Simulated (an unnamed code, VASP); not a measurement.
# Cross-check of RbBr between VASP and the unnamed code

One calculation is typed for both programs; each brings its own data sets and cutoff. How far apart do they land? The cell is taken from a series of VASP runs on this material, whose earlier steps may have relaxed, scaled or displaced it; both programs get it as it stands.

Program: the unnamed code. Level of theory: plane waves, with VASP 6.6.1 beside it; band structure at PBE, band structure at r2SCAN and band structure at r2SCAN, spin-orbit coupling. Results are calculated unless marked as measured.

**1. The structure**

Symmetry: Fm-3m, No. 225, cubic system. The conventional cell has a = 6.877 Å, b = 6.877 Å, c = 6.877 Å, α = 90.00°, β = 90.00°, γ = 90.00°. Rb has 6 Br at 3.44 Å nearest. Nearest to Br lie 6 Rb at 3.44 Å. Farther neighbours and most contacts between anions are not listed.

**2. VASP: band structure, PBE**

Levels along a path test the potential and the projectors away from the mesh points.

Lines of VASP's logs that name or quote its potential files are left out.

Contents of INCAR:

```
SYSTEM = RbBr
PREC = Accurate
ENCUT = 350
EDIFF = 1E-06
NELM = 100
ISMEAR = 0
SIGMA = 0.03
LREAL = .FALSE.
ALGO = Normal
GGA = PE
NBANDS = 20
LORBIT = 11
LWAVE = .FALSE.
LCHARG = .FALSE.
KPAR = 4
LASPH = .TRUE.
```

Contents of POSCAR:

```
RbBr
1.0
    0.0000000000      3.4384000000      3.4384000000
    3.4384000000      0.0000000000      3.4384000000
    3.4384000000      3.4384000000      0.0000000000
Rb Br
1 1
Direct
    0.0000000000      0.0000000000      0.0000000000
    0.5000000000      0.5000000000      0.5000000000
```

Contents of KPOINTS:

```
Automatic mesh
0
Gamma
6 6 6
0 0 0
```

Contents of KPOINTS_OPT:

```
Line mode
10
Line-mode
Reciprocal
  0.00000000   0.00000000   0.00000000 GAMMA
  0.50000000   0.00000000   0.50000000 X

  0.50000000   0.00000000   0.50000000 X
  0.50000000   0.25000000   0.75000000 W

  0.50000000   0.25000000   0.75000000 W
  0.37500000   0.37500000   0.75000000 K

  0.37500000   0.37500000   0.75000000 K
  0.00000000   0.00000000   0.00000000 GAMMA

  0.00000000   0.00000000   0.00000000 GAMMA
  0.50000000   0.50000000   0.50000000 L

  0.50000000   0.50000000   0.50000000 L
  0.62500000   0.25000000   0.62500000 U

  0.62500000   0.25000000   0.62500000 U
  0.50000000   0.25000000   0.75000000 W

  0.50000000   0.25000000   0.75000000 W
  0.50000000   0.50000000   0.50000000 L

  0.50000000   0.50000000   0.50000000 L
  0.37500000   0.37500000   0.75000000 K

  0.62500000   0.25000000   0.62500000 U
  0.50000000   0.00000000   0.50000000 X
```

PAW data sets: Rb_sv and Br (PBE family, release 64).

The run is started by

```
mpirun -np 4 vasp_std
```

Numbers of over 12 decimals in the logs are rounded to 6 here.

What it wrote:

```text
[banner, memory and clock lines left out]
running    4 mpi-ranks, on    1 nodes
 distrk:  each k-point on    1 cores,    4 groups
 distr:  one band on    1 cores,    1 groups

 POSCAR found type information on POSCAR RbBr
 POSCAR found :  2 types and       2 ions
 LDA part: xc-table for (Slater+PW92), standard interpolation
 POSCAR, INCAR and KPOINTS ok, starting setup
 FFT: planning ... GRIDC
 FFT: planning ... GRID_SOFT
 FFT: planning ... GRID
 WAVECAR not read
 entering main loop
       N       E                     dE             d eps       ncg     rms          rms(c)
DAV:   1     0.616822746392E+02    0.61682E+02   -0.50742E+03   640   0.501E+02
DAV:   2    -0.224821966392E+01   -0.63930E+02   -0.60022E+02   804   0.121E+02
DAV:   3    -0.618798693245E+01   -0.39398E+01   -0.39173E+01   848   0.280E+01
DAV:   4    -0.632181033189E+01   -0.13382E+00   -0.13379E+00   884   0.449E+00
DAV:   5    -0.632250890024E+01   -0.69857E-03   -0.69856E-03   824   0.350E-01    0.281E+00
DAV:   6    -0.610556614143E+01    0.21694E+00   -0.16083E-01   712   0.174E+00    0.185E+00
DAV:   7    -0.608951184061E+01    0.16054E-01   -0.90114E-02   836   0.131E+00    0.960E-01
DAV:   8    -0.610154108993E+01   -0.12029E-01   -0.12997E-02   716   0.511E-01    0.158E-01
DAV:   9    -0.610150987314E+01    0.31217E-04   -0.45947E-04   772   0.974E-02    0.727E-02
DAV:  10    -0.610192631506E+01   -0.41644E-03   -0.55991E-04   708   0.949E-02    0.204E-02
DAV:  11    -0.610193192500E+01   -0.56099E-05   -0.19556E-05   892   0.181E-02    0.528E-03
DAV:  12    -0.610193854690E+01   -0.66219E-05   -0.79207E-06   712   0.133E-02    0.131E-03
DAV:  13    -0.610193877948E+01   -0.23258E-06   -0.20269E-07   692   0.228E-03
   1 F= -.61019388E+01 E0= -.61019388E+01  d E =-.374098E-22
 Start KPOINTS_OPT (optional k-point list driver)
k-point batch [1-16\100]
       N       E                     dE             ncg
DAV:   1    -0.139457292282E+04   -0.55267E+04      640
DAV:   2    -0.241140053361E+04   -0.10168E+04      796
DAV:   3    -0.247182950830E+04   -0.60429E+02      808
DAV:   4    -0.247342280151E+04   -0.15933E+01      892
DAV:   5    -0.247346055884E+04   -0.37757E-01      868
DAV:   6    -0.247346077683E+04   -0.21799E-03      908
DAV:   7    -0.247346077859E+04   -0.17628E-05      808
DAV:   8    -0.247346077862E+04   -0.27951E-07      516
[...]
k-point batch [97-100\100]
       N       E                     dE             ncg
DAV:   1     0.438296748237E+04   -0.19441E+04      160
DAV:   2     0.412729974746E+04   -0.25567E+03      212
DAV:   3     0.411175986205E+04   -0.15540E+02      208
DAV:   4     0.411134046947E+04   -0.41939E+00      216
DAV:   5     0.411133123844E+04   -0.92310E-02      216
DAV:   6     0.411133117819E+04   -0.60245E-04      224
DAV:   7     0.411133117777E+04   -0.42595E-06      184
```

Parts of OUTCAR (step 2):

```text
ion  position               nearest neighbor table
   1  0.000  0.000  0.000-   2 3.44   2 3.44   2 3.44   2 3.44   2 3.44   2 3.44
   2  0.500  0.500  0.500-   1 3.44   1 3.44   1 3.44   1 3.44   1 3.44   1 3.44

  LATTYP: Found a face centered cubic cell.
 ALAT       =     6.8768000000

 Subroutine GETGRP returns: Found 48 space group operations
 (whereof 48 operations were pure point group operations)

The static configuration has the point symmetry O_h .

 Found     16 irreducible k-points:

   k-points           NKPTS =     16   k-points in BZ     NKDIM =     16   number of bands    NBANDS=     20

   dimension x,y,z NGX =    30 NGY =   30 NGZ =   30
   dimension x,y,z NGXF=    60 NGYF=   60 NGZF=   60

   ENCUT  =  350.0 eV  25.72 Ry    5.07 a.u.   7.42  7.42  7.42*2*pi/ulx,y,z

   NELECT =      16.0000    total number of electrons

 k-points in reciprocal lattice and weights: Automatic mesh
   0.00000000  0.00000000  0.00000000       0.005
   0.16666667  0.00000000  0.00000000       0.037
   0.33333333  0.00000000  0.00000000       0.037
   0.50000000  0.00000000  0.00000000       0.019
   0.16666667  0.16666667  0.00000000       0.028
   0.33333333  0.16666667  0.00000000       0.111
   0.50000000  0.16666667  0.00000000       0.111
  -0.33333333  0.16666667  0.00000000       0.111
  -0.16666667  0.16666667  0.00000000       0.056
[...]
-0.33333333  0.33333333  0.16666667       0.111
  -0.33333333  0.50000000  0.16666667       0.056

 average (electrostatic) potential at core
       1 -38.5219       2 -64.7406

 E-fermi :  -1.5916

 k-point     1 :       0.0000    0.0000    0.0000
  band No.  band energies     occupation
    ...
      4     -10.3010      2.00000
      5     -10.3010      2.00000
      6      -1.7889      2.00000
      7      -1.7889      2.00000
      8      -1.7889      2.00000
      9       2.5477      0.00000
     10       5.4873      0.00000
     11       5.4873      0.00000
     12       5.4873      0.00000
     13       6.3683      0.00000
    ...

 k-point     2 :       0.1667    0.0000    0.0000
  band No.  band energies     occupation
    ...
      4     -10.3029      2.00000
      5     -10.2896      2.00000
      6      -2.0876      2.00000
      7      -1.8814      2.00000
      8      -1.8814      2.00000
      9       3.1812      0.00000
     10       5.3537      0.00000
     11       5.8127      0.00000
     12       5.8127      0.00000
     13       6.7690      0.00000
    ...

 k-point     3 :       0.3333    0.0000    0.0000
  band No.  band energies     occupation
    ...
      4     -10.3066      2.00000
      5     -10.2672      2.00000
      6      -2.5619      2.00000
      7      -2.0545      2.00000
      8      -2.0545      2.00000
      9       4.4252      0.00000
     10       5.4966      0.00000
     11       6.7180      0.00000
     12       6.7180      0.00000
     13       7.7710      0.00000
    ...

  Total        0.4295287      0.4295287      0.4295287      0.0000000      0.0000000     -0.0000000
  in kB        8.4645440      8.4645440      8.4645440      0.0000000      0.0000000     -0.0000000
  external PRESSURE =       8.4645440 kB  Pullay stress =       0.0000000 kB

  energy-cutoff  :      350.00
  volume of cell :       81.30
      direct lattice vectors                 reciprocal lattice vectors
     0.000000000  3.438400000  3.438400000    -0.145416473  0.145416473  0.145416473
     3.438400000  0.000000000  3.438400000     0.145416473 -0.145416473  0.145416473
     3.438400000  3.438400000  0.000000000     0.145416473  0.145416473 -0.145416473

 POSITION                                       TOTAL-FORCE (eV/Angst)
 -----------------------------------------------------------------------------------
      0.00000      0.00000      0.00000         0.000000     -0.000000     -0.000000
      3.43840      3.43840      3.43840        -0.000000      0.000000      0.000000
 -----------------------------------------------------------------------------------
    total drift:                               -0.000000      0.000000      0.000000

  FREE ENERGIE OF THE ION-ELECTRON SYSTEM (eV)
  ---------------------------------------------------
  free  energy   TOTEN  =        -6.1019387795 eV

  energy  without entropy=       -6.1019387795  energy(sigma->0) =       -6.10193878

 total charge
# of ion       s       p       d       tot
------------------------------------------
    1        1.940   5.356   0.023   7.318
    2        1.600   3.297   0.001   4.897
--------------------------------------------------
tot          3.540   8.652   0.024  12.215

[... 3 further parts left out ...]
```

The run ends at a pressure of 0.85 GPa.

**3. The unnamed code: band structure, PBE**

The unnamed code runs on its default PAW (the set named soft_2) files.

The same cell, functional, mesh and smearing now go to the unnamed code, which takes its cutoff from its data sets.

Contents of input.yaml:

```yaml
crystal:
  lattice:
    - [0.0, 3.4384, 3.4384]
    - [3.4384, 0.0, 3.4384]
    - [3.4384, 3.4384, 0.0]
  atoms:
    - { symbol: Rb, position: [0.0, 0.0, 0.0] }
    - { symbol: Br, position: [0.5, 0.5, 0.5] }
hamiltonian:
  xc: pbe
  pseudopotentials: { kind: paw }
kpoints:
  mp_grid: { grid: [6, 6, 6] }
  band_path:
    path:
      - [0.0, 0.0, 0.0]
      - [0.16667, 0.0, 0.16667]
      - [0.33333, 0.0, 0.33333]
      - [0.5, 0.0, 0.5]
      - [0.5, 0.08333, 0.58333]
      - [0.5, 0.19444, 0.69444]
      - [0.5, 0.25, 0.75]
      - [0.45833, 0.29167, 0.75]
      - [0.40278, 0.34722, 0.75]
      - [0.375, 0.375, 0.75]
      - [0.20833, 0.20833, 0.41667]
      - [0.08333, 0.08333, 0.16667]
      - [0.0, 0.0, 0.0]
      - [0.22222, 0.22222, 0.22222]
      - [0.38889, 0.38889, 0.38889]
      - [0.51389, 0.47222, 0.51389]
      - [0.55556, 0.38889, 0.55556]
      - [0.61111, 0.27778, 0.61111]
      - [0.61111, 0.25, 0.63889]
      - [0.56944, 0.25, 0.68056]
      - [0.51389, 0.25, 0.73611]
      - [0.5, 0.27778, 0.72222]
      - [0.5, 0.38889, 0.61111]
      - [0.5, 0.47222, 0.52778]
      - [0.48611, 0.48611, 0.52778]
      - [0.43056, 0.43056, 0.63889]
      - [0.38889, 0.38889, 0.72222]
      - [0.59722, 0.19444, 0.59722]
      - [0.55556, 0.11111, 0.55556]
      - [0.5, 0.0, 0.5]
    npoints: 1
scf:
  occupations: { method: gaussian, width: 0.03 }
  n_extra_bands: 7
output:
  forces: true
  stress: true
  eigenvalues: true
```

The run is started by

```
dft run input.yaml --threads 2 --pin off --max-ram 4608MiB --backend cpu --events-out ev --progress --plain --runs-dir out
```

What it wrote:

```text
scf.n_extra_bands = 7 over 8 filled bands (N_el = 16.0): the run solves 15 bands
Engine: dft, aarch64-unknown-linux-gnu
Pseudopotentials: kind: paw
Pseudopotential: Rb, paw, valence charge 9, recommended cutoff 420 eV (normal), Rb.paw
Pseudopotential: Br, paw, valence charge 7, recommended cutoff 420 eV (normal), Br.paw
Functional definition: PBE
  parameter kappa = 0.804
  parameter beta = 0.066725
  exchange = pbe_x(kappa = kappa, mu = beta*pi^2/3)
  correlation = pbe_c(beta = beta)
Crystal: 2 atoms, lattice volume = 81.302 Å³
Basis set: ecut = 420 eV, 1639 PW (Γ), exchange–correlation on 72×72×72 points (8 copies of the dense FFT grid, shifted against one another)
Bands: 15, of which v1, the nominal top of the filled ones, is band 8 counted from 1 (7 counted from 0)
Symmetry: 48 space group operations
Space group: Fm-3m (ITA 225), of the structure as read, at distance tolerance 4.3e-5 Å
k-points: 16 of 216
Non-local potential: Rb, projectors of the file, l = 0: 3, l = 1: 2, l = 2: 2
Non-local potential: Br, projectors of the file, l = 0: 2, l = 1: 2, l = 2: 2
PAW form: soft (Blöchl's): semilocal exchange-correlation on the pseudo side does not see the compensation charge
PAW one-centre angular grid: Rb, 110 points (default); XC on 64 Gauss nodes
PAW one-centre angular grid: Br, 110 points (default); XC on 64 Gauss nodes
Initial density: superposition of atomic densities (neutral atoms: chi_scale 0, normalization atom), corrected by the library's trained network
Initial wavefunctions: pseudopotential atomic-orbital guess
Functional: x = pbe(κ = 0.804, μ = 0.219515), c = pbe(β = 0.066725)
SCF iter   1: F=—  HF=-6054.057614 eV  |F-HF|=—  |Δ(HF+E_count)|=         —  Δρ=2.42e-4  dr2=8.12e-5  ethr=1.77e-3  ⟨swp⟩=8.7  Hψ=1630  notcnv=0
preconditioner: auto → none  [insulator: Δε(μ)=4.332 eV  Ē_g=14.387 eV  σ=0.030 eV  W_gap=1.00  n_scr=14 (ndim 8)  ℏωp=15.4 eV  f_vac=0.082  D(μ)=0.00/eV (n_scr^D=0)  ε∞_Penn≈2.1]
SCF iter   2: F=—  HF=-6054.057945 eV  |F-HF|=—  |Δ(HF+E_count)|=   3.31e-4  Δρ=7.49e-5  dr2=2.71e-6  ethr=5.07e-7  ⟨swp⟩=3.3  Hψ=643  notcnv=0  defer=21
SCF iter   3: F=—  HF=-6054.057962 eV  |F-HF|=—  |Δ(HF+E_count)|=   1.74e-5  Δρ=3.03e-5  dr2=3.54e-7  ethr=1.69e-8  ⟨swp⟩=2.4  Hψ=323  notcnv=0  defer=21
iter 4 did not close the SCF: its close was put off for the readings that it lacked (scf_convergence_deferred on its scf_iter line)
SCF iter   4: F=-6054.057966 eV  HF=-6054.057966 eV  |F-HF|=5.27e-8  |Δ(HF+E_count)|=   4.10e-6  Δρ=3.19e-6  dr2=6.99e-9  ethr=2.21e-9  ⟨swp⟩=2.0  Hψ=329  notcnv=0  defer=21
iter 5 did not close the SCF: its close was put off for the readings that it lacked (scf_convergence_deferred on its scf_iter line)
SCF iter   5: F=-6054.057966 eV  HF=-6054.057966 eV  |F-HF|=1.73e-9  |Δ(HF+E_count)|=   5.60e-8  Δρ=6.04e-7  dr2=1.29e-10  ethr=4.37e-11  ⟨swp⟩=2.0  Hψ=337  notcnv=0  defer=21
SCF iter   6: F=-6054.057966 eV  HF=-6054.057966 eV  |F-HF|=9.09e-13  |Δ(HF+E_count)|=   1.96e-9  Δρ=5.99e-8  dr2=3.04e-12  ethr=1.00e-12  ⟨swp⟩=5.8  Hψ=956  notcnv=0
SCF 1 converged in 6 iterations: F = -6054.057966 eV  dr2 = 3.04e-12
  greatest PAW one-centre occupation: 0.973 electrons in one spin orbital (limit 2), on the Rb atom at site 0 (counted from 0), in its partial waves of l = 0
NSCF: frozen V_eff on 30 k-points
SCF converged after 6 iterations
Free energy (F): -6054.057966 eV
Harris-Foulkes:  -6054.057966 eV  (|F-HF|=9.09e-13)
Internal energy: -6054.057966 eV  (E = F + TS)
E sigma→0 (E₀):  -6054.057966 eV
Fermi energy:    3.322648 eV
--- Per-component energies (eV) ---
  E_band       = -108.328511
  E_kinetic    = 327.289565
  E_local      = -803.662589  (includes V_loc(G=0)·N_el)
  E_nonlocal   = 243.388533
  E_hartree    = 207.580476
  E_xc         = -396.298596
  E_vxc        = -241.999981  (∫ρ·V_xc dr)
  E_paw        = -4864.569962  (= ΣΔE_a)
  E_vpaw       = -48.505016  (= ΣTr[D̂ρ^β])
  E_aug_tail   = -0.000001  (compensation charges beyond the density's cutoff)
  E_ewald      = -767.785392
  E_smearing   = -0.000000  (= −TS)
  E_closure    = 0.000000  (closes the sum)
  Σ components = -6054.057966   (vs F -6054.057966, Δ=0.00e0)
--- Forces (eV/Å), atoms counted from 1 ---
  atom   1  Rb    -0.00000000     0.00000000    -0.00000000
  atom   2  Br     0.00000000     0.00000000     0.00000000
  max |Σ_I F_I| component: 5.49e-30 eV/Å
--- Stress (GPa, compression-positive) ---
        0.839397       0.000000       0.000000
        0.000000       0.839397       0.000000
        0.000000      -0.000000       0.839397
  P = ⅓ Tr σ = 0.8394 GPa (8.394 kbar)
--- Band table (eV; the first three rows and the last of 16) ---
  k-point 0: bands = [... 4 lower, -7.3568, 1.1528, 1.1528, 1.1528, 5.4923, 8.4329, 8.4329, 8.4329, ... 3 higher]
  k-point 1: bands = [... 4 lower, -7.3455, 0.8548, 1.0609, 1.0609, 6.1258, 8.2973, 8.7572, 8.7572, ... 3 higher]
  k-point 2: bands = [... 4 lower, -7.3230, 0.3817, 0.8887, 0.8887, 7.3702, 8.4395, 9.6601, 9.6601, ... 3 higher]
  k-point 15: bands = [... 4 lower, -7.3612, 0.7399, 0.7488, 0.8923, 7.4654, 8.9810, 9.1136, 10.0593, ... 3 higher]
```

The job ended after 1.3 s (2 threads of Arm Neoverse V1, shared host; peak memory 0.3 GiB; 2.5 s of CPU time).

**4. Side by side**

Known differences besides the potentials themselves: the cutoff is 420 eV in the unnamed code and 350 eV in VASP. Total energies have different zeros and are not compared.

Both answers:

```csv
quantity,unnamed code,VASP,difference
pressure (GPa),0.84,0.85,-0.01
gap over the path points (eV),4.340,4.337,+0.003
```

Levels at points of the path, from each program's valence-band top (eV; 4 filled, then empty):

```csv
k (reciprocal lattice),unnamed code,VASP
0.000 0.000 0.000,-8.51 0.00 0.00 0.00 4.34 7.28 7.28,-8.51 0.00 0.00 0.00 4.34 7.28 7.28
0.167 0.000 0.167,-8.49 -0.41 -0.05 -0.05 5.07 6.68 7.96,-8.49 -0.41 -0.05 -0.05 5.07 6.67 7.96
0.333 0.000 0.333,-8.56 -0.61 -0.13 -0.13 5.91 6.31 8.87,-8.56 -0.61 -0.13 -0.13 5.91 6.31 8.87
0.500 0.000 0.500,-8.58 -0.47 -0.16 -0.16 5.62 7.09 9.15,-8.58 -0.47 -0.16 -0.16 5.62 7.09 9.15
0.500 0.083 0.583,-8.56 -0.46 -0.24 -0.19 5.80 7.32 8.78,-8.56 -0.46 -0.24 -0.19 5.80 7.32 8.78
0.500 0.194 0.694,-8.50 -0.45 -0.39 -0.29 6.54 7.66 8.00,-8.51 -0.45 -0.40 -0.29 6.54 7.66 8.00
0.500 0.250 0.750,-8.49 -0.48 -0.34 -0.34 7.07 7.07 8.22,-8.49 -0.48 -0.35 -0.35 7.07 7.07 8.22
0.458 0.292 0.750,-8.50 -0.48 -0.38 -0.30 6.69 7.51 8.15,-8.50 -0.48 -0.38 -0.30 6.69 7.51 8.15
0.403 0.347 0.750,-8.53 -0.48 -0.41 -0.26 6.38 8.04 8.09,-8.53 -0.48 -0.41 -0.27 6.38 8.04 8.08
0.375 0.375 0.750,-8.54 -0.48 -0.41 -0.26 6.34 8.08 8.13,-8.54 -0.48 -0.41 -0.26 6.34 8.08 8.13
```

Among the levels compared at these points, filled levels agree within 2 meV and empty ones within 4 meV.

**5. What the set-up changes**

Further runs change the set-up of one program: the unnamed code's method, potentials or start, or VASP's data sets, cutoff or form of LDA. The table gives the unnamed code less VASP for each quantity, since a change that brings one quantity closer may part another.

```csv
run,pressure (GPa),gap over the path points (eV)
as above,-0.0071,0.0027
The unnamed code's all-electron LAPW method,-0.0099,0.0029
```

The further unnamed-code run took 3.7 s on 2 threads of Arm Neoverse V1, shared host.

[end of part 1 of 2]

[Lines on the potential files, build, host, timing and source positions are cut from VASP's logs without a mark.]

[Logs are printed without paths, hosts, clocks, repeated set-up lines and the standing remarks that a program may print on its own settings, such as how far it seeks lower states.]

[Hosts, paths, dates, database ids (printed as entryN), source tags and the programs' standing remarks are cut or masked in the printed files.]
